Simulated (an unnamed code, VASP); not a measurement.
# HPb27 (Lead) in two plane-wave programs, part 2 of 2

Aim: how closely do two programs agree when they are given the same cell, functional and k mesh?  The structure shown is the end of the VASP relaxation below.

VASP 6.6.1 and the unnamed code.

So far: Starting point; VASP: relaxation, PBE.

### 3. The unnamed code: single point, PBE

Level of this step: the unnamed code beside VASP: Kohn-Sham DFT, plane waves, PBE (unnamed code).

The unnamed code runs on its default PAW (the set named soft_2) files.

The same cell, functional, mesh and smearing now go to the unnamed code, which takes its cutoff from its data sets.

Contents of input.yaml:

```yaml
crystal:
  lattice:
    - [0.0, 7.53427654, 7.53427654]
    - [7.53427654, 0.0, 7.53427654]
    - [7.53427654, 7.53427654, 0.0]
  atoms:
    - { symbol: Pb, position: [0.02486686, 0.98521453, 0.00078916] }
    - { symbol: Pb, position: [0.00378228, 0.98284885, 0.34961057] }
    - { symbol: Pb, position: [0.01684463, 0.98119574, 0.6733544] }
    - { symbol: Pb, position: [0.98817095, 0.35402769, 0.99730763] }
    - { symbol: Pb, position: [0.98262541, 0.3515985, 0.35094349] }
    - { symbol: Pb, position: [0.9886326, 0.34113298, 0.67723949] }
    - { symbol: Pb, position: [0.00283441, 0.66918892, 0.98032049] }
    - { symbol: Pb, position: [0.98840777, 0.67376013, 0.32383695] }
    - { symbol: Pb, position: [0.98428021, 0.66755467, 0.65660802] }
    - { symbol: Pb, position: [0.31242676, 0.02164769, 0.01654894] }
    - { symbol: Pb, position: [0.31984083, 0.00099938, 0.35084082] }
    - { symbol: Pb, position: [0.33154908, 0.00706262, 0.66823855] }
    - { symbol: Pb, position: [0.32939706, 0.34541868, 0.98220696] }
    - { symbol: Pb, position: [0.32380704, 0.33199697, 0.31999781] }
    - { symbol: Pb, position: [0.33755986, 0.33305983, 0.64712476] }
    - { symbol: Pb, position: [0.34819727, 0.65211252, 0.00785266] }
    - { symbol: Pb, position: [0.34545781, 0.65024743, 0.33809372] }
    - { symbol: Pb, position: [0.35377669, 0.65662515, 0.67008504] }
    - { symbol: Pb, position: [0.65718015, 0.00032151, 0.98456039] }
    - { symbol: Pb, position: [0.66464492, 0.00035796, 0.31518911] }
    - { symbol: Pb, position: [0.66227992, 0.00534808, 0.65148019] }
    - { symbol: Pb, position: [0.68333501, 0.31529584, 0.00257142] }
    - { symbol: Pb, position: [0.68919668, 0.32312112, 0.33307434] }
    - { symbol: Pb, position: [0.67931, 0.32530012, 0.67684637] }
    - { symbol: Pb, position: [0.65642614, 0.67440287, 0.00453524] }
    - { symbol: Pb, position: [0.65743746, 0.67792565, 0.34011659] }
    - { symbol: Pb, position: [0.64962602, 0.68097025, 0.68088666] }
    - { symbol: H, position: [0.17871595, 0.15473043, 0.16559941] }
hamiltonian:
  xc: pbe
  pseudopotentials: { kind: paw }
kpoints:
  mp_grid: { grid: [2, 2, 2] }
scf:
  occupations: { method: methfessel_paxton, width: 0.15 }
  n_extra_bands: 11
output:
  forces: true
  eigenvalues: true
```

Launch:

```bash
$ dft run input.yaml --threads 8 --pin off --max-ram 18432MiB --backend cpu --events-out ev --progress --plain --runs-dir out
```

Numbers of over 12 decimals in the logs are rounded to 6 here.

Output:

```text
scf.n_extra_bands = 11 over 190 filled bands (N_el = 379.0): the run solves 201 bands
Engine: dft, aarch64-unknown-linux-gnu
Pseudopotentials: kind: paw
Pseudopotential: Pb, paw, valence charge 14, recommended cutoff 420 eV (normal), Pb.paw
Pseudopotential: H, paw, valence charge 1, recommended cutoff 420 eV (normal), H.paw
Functional definition: PBE
  parameter kappa = 0.804
  parameter beta = 0.066725
  exchange = pbe_x(kappa = kappa, mu = beta*pi^2/3)
  correlation = pbe_c(beta = beta)
Crystal: 28 atoms, lattice volume = 855.371 Å³
Basis set: ecut = 420 eV, 16625 PW (Γ), exchange–correlation on 144×144×144 points (8 copies of the dense FFT grid, shifted against one another)
Bands: 201, of which v1, the nominal top of the filled ones, is band 190 counted from 1 (189 counted from 0)
Symmetry: 1 space group operations
Space group: P1 (ITA 1), of the structure as read, at distance tolerance 9.5e-5 Å
k-points: 8
Non-local potential: Pb, projectors of the file, l = 0: 2, l = 1: 2, l = 2: 2, l = 3: 2
Non-local potential: H, projectors of the file, l = 0: 2, l = 1: 1
PAW form: soft (Blöchl's): semilocal exchange-correlation on the pseudo side does not see the compensation charge
PAW one-centre angular grid: Pb, 590 points (default); XC on 64 Gauss nodes
PAW one-centre angular grid: H, 110 points (default); XC on 64 Gauss nodes
Initial density: superposition of atomic densities (neutral atoms: chi_scale 0, normalization atom), corrected by the library's trained network
Initial wavefunctions: pseudopotential atomic-orbital guess
Functional: x = pbe(κ = 0.804, μ = 0.219515), c = pbe(β = 0.066725)
SCF iter   1: F=—  HF=-321485.976301 eV  |F-HF|=—  |Δ(HF+E_count)|=         —  Δρ=2.45e-3  dr2=1.38e-1  ethr=1.77e-3  ⟨swp⟩=5.6  Hψ=6113  notcnv=0
preconditioner: auto → Kerker (q_TF=auto, 2.382 Å⁻¹)  [metal: Δε(μ)=0.078 eV  Ē_g=14.207 eV  σ=0.150 eV  W_gap=0.42  n_scr=180 (ndim 8)  ℏωp=24.7 eV  f_vac=0.000  D(μ)=9.81/eV (n_scr^D=50)]
SCF iter   2: F=—  HF=-321485.977064 eV  |F-HF|=—  |Δ(HF+E_count)|=   7.63e-4  S|Δr|=    0.00e0  Δρ=1.52e-3  dr2=5.93e-2  ethr=3.64e-5  ⟨swp⟩=2.0  Hψ=2297  notcnv=0
SCF iter   3: F=—  HF=-321485.968725 eV  |F-HF|=—  |Δ(HF+E_count)|=   8.34e-3  S|Δr|=    0.00e0  Δρ=3.91e-4  dr2=2.56e-3  ethr=1.56e-5  ⟨swp⟩=2.0  Hψ=1903  notcnv=0
SCF iter   4: F=—  HF=-321485.968891 eV  |F-HF|=—  |Δ(HF+E_count)|=   1.66e-4  S|Δr|=    0.00e0  Δρ=1.13e-4  dr2=1.78e-4  ethr=6.76e-7  ⟨swp⟩=2.9  Hψ=3406  notcnv=0
SCF iter   5: F=—  HF=-321485.968947 eV  |F-HF|=—  |Δ(HF+E_count)|=   5.69e-5  S|Δr|=    0.00e0  Δρ=3.75e-5  dr2=1.94e-5  ethr=4.69e-8  ⟨swp⟩=2.8  Hψ=2927  notcnv=0
SCF iter   6: F=—  HF=-321485.968620 eV  |F-HF|=—  |Δ(HF+E_count)|=   3.27e-4  S|Δr|=    0.00e0  Δρ=9.45e-6  dr2=1.40e-6  ethr=5.13e-9  ⟨swp⟩=2.0  Hψ=2040  notcnv=0
SCF iter   7: F=—  HF=-321485.968621 eV  |F-HF|=—  |Δ(HF+E_count)|=   3.25e-7  S|Δr|=    0.00e0  Δρ=3.10e-6  dr2=1.33e-7  ethr=3.70e-10  ⟨swp⟩=2.2  Hψ=2462  notcnv=0
SCF iter   8: F=-321485.968621 eV  HF=-321485.968621 eV  |F-HF|=2.91e-9  |Δ(HF+E_count)|=   1.68e-8  S|Δr|=    0.00e0  Δρ=8.37e-7  dr2=1.14e-8  ethr=2.64e-11  ⟨swp⟩=5.8  Hψ=6378  notcnv=0
SCF 1 converged in 8 iterations: F = -321485.968621 eV  dr2 = 1.14e-8
  greatest PAW one-centre occupation: 0.979 electrons in one spin orbital (limit 2), on the Pb atom at site 10 (counted from 0), in its partial waves of l = 2
SCF converged after 8 iterations
Stability not checked: this state was not tested for a lower state beside it, because cold or Methfessel-Paxton smearing, or corrected tetrahedra, fill the levels in a way that the test cannot read (fill_not_monotonic; see scf.lower_state_search)
Free energy (F): -321485.968621 eV
Harris-Foulkes:  -321485.968621 eV  (|F-HF|=2.91e-9)
Internal energy: -321486.019515 eV  (E = F + TS)
E sigma→0 (E₀):  -321485.981344 eV
Entropy (-TS):   0.050894 eV (1.818 meV/atom)
Fermi energy:    10.470707 eV
Step filling:    the computed levels leave a gap of 0.0041 eV = 0.0 smearing widths at the electron count; against every level under it full and every level over it empty, smearing changes F+E_penalty+E_count by +10.373 meV and its σ→0 estimate by -2.351 meV
--- Per-component energies (eV) ---
  E_band       = -1202.210679
  E_kinetic    = 7812.576513
  E_local      = -28313.080420  (includes V_loc(G=0)·N_el)
  E_nonlocal   = 9437.970753
  E_hartree    = 11240.197678
  E_xc         = -5969.645706
  E_vxc        = -3588.079720  (∫ρ·V_xc dr)
  E_paw        = -280946.433807  (= ΣΔE_a)
  E_vpaw       = -9031.992466  (= ΣTr[D̂ρ^β])
  E_aug_tail   = 0.000257  (compensation charges beyond the density's cutoff)
  E_ewald      = -34747.604785
  E_smearing   = 0.050894  (= −TS)
  E_closure    = -0.000000  (closes the sum)
  Σ components = -321485.968621   (vs F -321485.968621, Δ=0.00e0)
--- Forces (eV/Å), atoms counted from 1 ---
  atom   1  Pb     0.01743052     0.00415365     0.01183295
  atom   2  Pb    -0.00245080     0.01804736     0.01016518
  atom   3  Pb     0.02016112     0.00726154    -0.02939018
  atom   4  Pb    -0.01813752     0.00364768     0.02577694
  atom   5  Pb    -0.00272046    -0.03229725    -0.01779949
  atom   6  Pb    -0.01540008    -0.00464601     0.00741144
  atom   7  Pb     0.01616733    -0.03012794     0.01227289
  atom   8  Pb     0.00822301    -0.00611358     0.01123735
  atom   9  Pb     0.01132980     0.00874794    -0.01835210
  atom  10  Pb     0.02752201    -0.00653065     0.00383742
  atom  11  Pb    -0.00389557    -0.00233754    -0.02226406
  atom  12  Pb    -0.00449734     0.00494806     0.00128521
  atom  13  Pb     0.00680179    -0.01558334     0.01338167
  atom  14  Pb     0.02740092     0.02475011     0.01700914
  atom  15  Pb     0.02914995    -0.00175005    -0.00688858
  atom  16  Pb     0.00493257    -0.00274400    -0.00880701
  atom  17  Pb     0.00110162    -0.00325307     0.02599107
  atom  18  Pb     0.00659999     0.01434813     0.00655866
  atom  19  Pb     0.00518834     0.00642264    -0.00872543
  atom  20  Pb     0.00373101     0.00141051     0.01293447
  atom  21  Pb    -0.00547024    -0.00540219    -0.01167761
  atom  22  Pb     0.01761821     0.01172426    -0.02355426
  atom  23  Pb     0.03276870     0.00052783    -0.01623400
  atom  24  Pb    -0.00929447    -0.00810311    -0.01557583
  atom  25  Pb    -0.01972057     0.01630238    -0.01365031
  atom  26  Pb    -0.02195180     0.00061258     0.01135183
  atom  27  Pb    -0.01540511    -0.00901670     0.01609928
  atom  28  H     -0.11717676     0.00499978     0.00577250
  max |Σ_I F_I| component: 6.18e-6 eV/Å
--- Band table (eV; the first three rows and the last of 8) ---
  k-point 0: bands = [... 186 lower, 9.0331, 9.0537, 9.0702, 9.1057, 9.1705, 9.2079, 9.2191, 9.2338, ... 7 higher]
  k-point 1: bands = [... 186 lower, 10.2068, 10.2326, 10.5125, 10.5500, 10.6226, 10.6449, 10.6617, 10.7341, ... 7 higher]
  k-point 2: bands = [... 186 lower, 10.1984, 10.2515, 10.5158, 10.5739, 10.6202, 10.6712, 10.6753, 10.7179, ... 7 higher]
  k-point 7: bands = [... 186 lower, 10.2055, 10.2623, 10.4997, 10.5936, 10.6133, 10.6596, 10.6851, 10.6911, ... 7 higher]
```

It took 24 s on 8 threads of Arm Neoverse N1, shared host; peak memory 6.3 GiB.

Reading the cycles: dr2 is the Hartree energy of the density residual (eV), the measure of convergence; HF is the Harris–Foulkes estimate of the energy, which meets the free energy F at convergence.

### 4. Comparison

Known differences besides the PAW data sets themselves: the data sets hold 379 valence electrons in the unnamed code (default PAW (the set named soft_2) files) and 109 in VASP; the cutoff is 420 eV in the unnamed code and 280 eV in VASP (PREC = Normal, projectors in real space); VASP leaves aspherical gradient terms in its spheres out (LASPH is not set), the unnamed code keeps them. Total energies have different zeros and are not compared.

At this near-relaxed geometry the largest component of a force difference is 78 meV/Å.

### 5. Outcome

* r.m.s. force difference (single point, PBE): 12 meV/Å

What this shows: The r.m.s. force difference is 12 meV/Å (single point, PBE), at about the 12 meV/Å picked in this series as the mark of a large difference. No further run finished for the single point, PBE pair; the unlike valence counts (379 against 109 electrons) are a candidate cause, untested here. 2 further runs on this material are not shown. Differences of this kind measure data sets and numerical settings, not the functional's error against experiment.

[Lines on the potential files, build, host, timing and source positions are cut from VASP's logs without a mark.]

[Logs are printed without paths, hosts, clocks, repeated set-up lines and the standing remarks that a program may print on its own settings, such as how far it seeks lower states.]

[Hosts, paths, dates, database ids (printed as entryN), source tags and the programs' standing remarks are cut or masked in the printed files.]
